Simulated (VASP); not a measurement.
# LaP2Ru2: the relaxed cell at several levels, part 3 of 3

Wanted: equilibrium cells of LaP2Ru2 at many levels, with their cost. The start is a computed cell from the Materials Project.

VASP 6.6.1, plane waves and PAW; the level of theory is named at each step.

Still holding for the runs below: This run has no spin polarisation. Its electron count is odd, so without a moment it is a metal by construction.

So far. Step 3 (Relaxation with PBEsol): It ends at 17.06 Å³/atom, -3.9 % from the start, with -0.05 GPa left. The conventional cell has a = 4.015 and c = 10.585 Å. Step 4 (Relaxation with r2SCAN): It ends at 17.77 Å³/atom, +0.1 % from the start, with -0.02 GPa left. The conventional cell has a = 4.026 and c = 10.962 Å.

### Step 5. Relaxation with r2SCAN + rVV10 (continued)

Level of this step: r2SCAN with rVV10; plane waves and PAW (La, P, Ru_pv) (VASP).

The steps of the relaxation:

| step | energy less that of the first step (eV) | largest force (eV/Å) | pressure (GPa) | volume (Å³) |
| --- | --- | --- | --- | --- |
| 1 | 0.0000 | 0.0205 | -1.00 | 88.73 |
| 2 | 0.0031 | 0.2127 | 1.80 | 87.31 |
| 3 | -0.0017 | 0.0914 | 0.02 | 88.19 |
| 4 | -0.0024 | 0.0442 | 0.01 | 88.08 |
| 5 | -0.0028 | 0.0189 | 0.00 | 87.92 |
| 6 | -0.0029 | 0.0029 | -0.03 | 87.90 |

| conventional cell, symmetrised | before | after | change |
| --- | --- | --- | --- |
| a (Å) | 4.025 | 4.021 | -0.1 % |
| b (Å) | 4.025 | 4.021 | -0.1 % |
| c (Å) | 10.951 | 10.876 | -0.7 % |
| volume (Å³/atom) | 17.75 | 17.58 | -0.9 % |

Final coordinates:

```cif
data_structure
_symmetry_space_group_name_H-M 'P 1'
_symmetry_Int_Tables_number 1
_cell_length_a 6.1361
_cell_length_b 6.1361
_cell_length_c 6.1361
_cell_angle_alpha 141.752
_cell_angle_beta 141.752
_cell_angle_gamma 55.203
_cell_volume 87.90
loop_
_atom_site_label
_atom_site_type_symbol
_atom_site_fract_x
_atom_site_fract_y
_atom_site_fract_z
_atom_site_occupancy
La1 La 0.00000 0.00000 0.00000 1
P2 P 0.64422 0.64422 0.00000 1
P3 P 0.35578 0.35578 0.00000 1
Ru4 Ru 0.75000 0.25000 0.50000 1
Ru5 Ru 0.25000 0.75000 0.50000 1
```

It ends at 17.58 Å³/atom, -0.9 % from the start, with -0.03 GPa left. The conventional cell has a = 4.021 and c = 10.876 Å. Against plain r2SCAN, the dispersion term moves a by -0.1 % and c by -0.8 %.

### Step 6. Relaxation with SCAN

This step: SCAN; plane waves and PAW (La, P, Ru_pv) (VASP 6.6.1).

SCAN adds the kinetic-energy density; it is numerically more delicate than r2SCAN.

Contents of INCAR:

```
SYSTEM = LaP2Ru2
PREC = Accurate
ENCUT = 520
EDIFF = 1E-06
NELM = 100
ISMEAR = -1
SIGMA = 0.05
LREAL = .FALSE.
ALGO = Normal
METAGGA = SCAN
LASPH = .TRUE.
NBANDS = 30
LORBIT = 11
LWAVE = .FALSE.
LCHARG = .FALSE.
KPAR = 4
IBRION = 2
NSW = 60
ISIF = 3
EDIFFG = -0.01
```

Contents of POSCAR:

```
LaP2Ru2
1.0
   -2.0127148974      2.0127148974      5.4756243684
    2.0127148974     -2.0127148974      5.4756243684
    2.0127148974      2.0127148974     -5.4756243684
La P Ru
1 2 2
Direct
    0.0000000000      0.0000000000      0.0000000000
    0.6450897600      0.6450897600      0.0000000000
    0.3549102400      0.3549102400      0.0000000000
    0.7500000000      0.2500000000      0.5000000000
    0.2500000000      0.7500000000      0.5000000000
```

Contents of KPOINTS:

```
Automatic mesh
0
Gamma
9 9 9
0 0 0
```

PAW data sets: La, P and Ru_pv (PBE family, release 64).

On the command line:

```bash
> mpirun -np 4 vasp_std
```

Log:

```text
[... set-up lines as in an earlier step ...]
 entering main loop
       N       E                     dE             d eps       ncg     rms          rms(c)
DAV:   1     0.392171116898E+03    0.39217E+03   -0.24615E+04  5660   0.233E+03
DAV:   2    -0.805345291225E+02   -0.47271E+03   -0.44732E+03  5148   0.485E+02
DAV:   3    -0.147692662851E+03   -0.67158E+02   -0.62890E+02  6154   0.161E+02
DAV:   4    -0.154547225791E+03   -0.68546E+01   -0.63572E+01  8032   0.444E+01
[...]
DAV:  14    -0.139273453263E+03   -0.10120E-04   -0.12230E-05  6576   0.289E-02    0.446E-03
DAV:  15    -0.139273451400E+03    0.18631E-05   -0.13842E-06  4202   0.115E-02    0.126E-03
DAV:  16    -0.139273451201E+03    0.19860E-06   -0.63163E-07  3540   0.938E-03
   1 F= -.13927345E+03 E0= -.13926218E+03  d E =-.139273E+03
[... from here on, the cycles between the ionic steps are left out ...]
   2 F= -.13926467E+03 E0= -.13925380E+03  d E =0.877740E-02
   3 F= -.13927719E+03 E0= -.13926606E+03  d E =-.373898E-02
   4 F= -.13927719E+03 E0= -.13926605E+03  d E =-.373419E-02
   5 F= -.13927762E+03 E0= -.13926660E+03  d E =-.435986E-03
   6 F= -.13927786E+03 E0= -.13926701E+03  d E =-.669637E-03
   7 F= -.13927794E+03 E0= -.13926713E+03  d E =-.862457E-04
 trial-energy change:   -0.000086  1 .order   -0.000100   -0.000175   -0.000026
 step:   1.3314(harm=  1.3314)  dis= 0.00273  next Energy=  -139.277957 (dE=-0.102E-03)
 reached required accuracy - stopping structural energy minimisation
```

Elapsed: 21 min, on 4 MPI ranks of Intel Xeon 6975P-C (Granite Rapids), shared host; peak memory 2.2 GiB; 75 min of CPU time.

Parts of OUTCAR (step 6):

```text
  Total       -0.0117562     -0.0117562     -0.0001661      0.0000000      0.0000000     -0.0000000
  in kB       -0.2145629     -0.2145629     -0.0030317      0.0000000      0.0000000     -0.0000000
  external PRESSURE =      -0.1440525 kB  Pullay stress =       0.0000000 kB

 POSITION                                       TOTAL-FORCE (eV/Angst)
 -----------------------------------------------------------------------------------
      0.00000      0.00000     10.86134         0.000000      0.000000     -0.000000
      0.00000      0.00000      7.00335        -0.000000     -0.000000     -0.004600
      2.01027      2.01027     -1.57268         0.000000      0.000000      0.004600
      0.00000      2.01027      2.71533         0.000000      0.000000      0.000000
      2.01027      0.00000      2.71533         0.000000      0.000000      0.000000
 -----------------------------------------------------------------------------------
    total drift:                                0.000000      0.000000      0.000000

  FREE ENERGIE OF THE ION-ELECTRON SYSTEM (eV)
  ---------------------------------------------------
  free  energy   TOTEN  =      -139.2779412687 eV

  energy  without entropy=     -139.2563264959  energy(sigma->0) =     -139.26713388

[... 2 parts as in an earlier step ...]

[... 2 further parts left out ...]
[key lines of the parts left out:]
E-fermi :  10.6180
```

It ends at 17.56 Å³/atom, -1.1 % from the start, with -0.01 GPa left. The conventional cell has a = 4.021 and c = 10.861 Å.

### Step 7. The cells as a table

This step: relaxed cells at several levels; plane waves and PAW (VASP 6.6.1).

Derived from the runs above.

Lengths are those of the conventional cell; cost is the wall time of each run, as given at its step, times its ranks, without the set-up around it. Results by level, by row:

| level | volume (Å³/atom) | change from the start (%) | a (Å) | c (Å) | cost (core minutes) |
| --- | --- | --- | --- | --- | --- |
| LDA | 16.81 | -5.3 | 3.999 | 10.51 | 31.4 |
| PBEsol | 17.06 | -3.9 | 4.015 | 10.59 | 19.5 |
| r2SCAN | 17.77 | 0.1 | 4.026 | 10.96 | 33.7 |
| r2SCAN + rVV10 | 17.58 | -0.9 | 4.021 | 10.88 | 113 |
| SCAN | 17.56 | -1.1 | 4.021 | 10.86 | 84.8 |

### Step 8. What came out

* volume, LDA: 16.81 Å³/atom
* volume, PBEsol: 17.06 Å³/atom
* volume, r2SCAN: 17.77 Å³/atom
* volume, r2SCAN + rVV10: 17.58 Å³/atom
* volume, SCAN: 17.56 Å³/atom

**Reading.** For LaP2Ru2 the levels give volumes between 16.81 Å³/atom (LDA) and 17.77 Å³/atom (r2SCAN), a spread of 5.7 %, while the cost of the finished runs spans a factor of 5.8. The costs hold the number of ionic steps as well as the price of the functional. Adding rVV10 to r2SCAN changes the volume by -1.1 % (a by -0.1 % and c by -0.8 %). Within 0.02 Å all end in space group I4/mmm; the runs can't lower the symmetry of the start. Each is a single relaxation on the plane waves of the start cell, so larger changes of volume carry a basis-set error that was not tested here. Zero-point and thermal expansion are not included.

[Lines on the potential files, build, host, timing and source positions are cut from VASP's logs without a mark.]

[Logs are printed without paths, hosts, clocks, repeated set-up lines and the standing remarks that a program may print on its own settings, such as how far it seeks lower states.]

[Hosts, paths, dates, database ids (printed as entryN), source tags and the programs' standing remarks are cut or masked in the printed files.]

[A measured line is paired with the nearest computed mode of its activity, which favours agreement.]

[In band tables of VASP the shares of atoms and orbitals are scaled to a sum of 1 inside the atoms' spheres.]
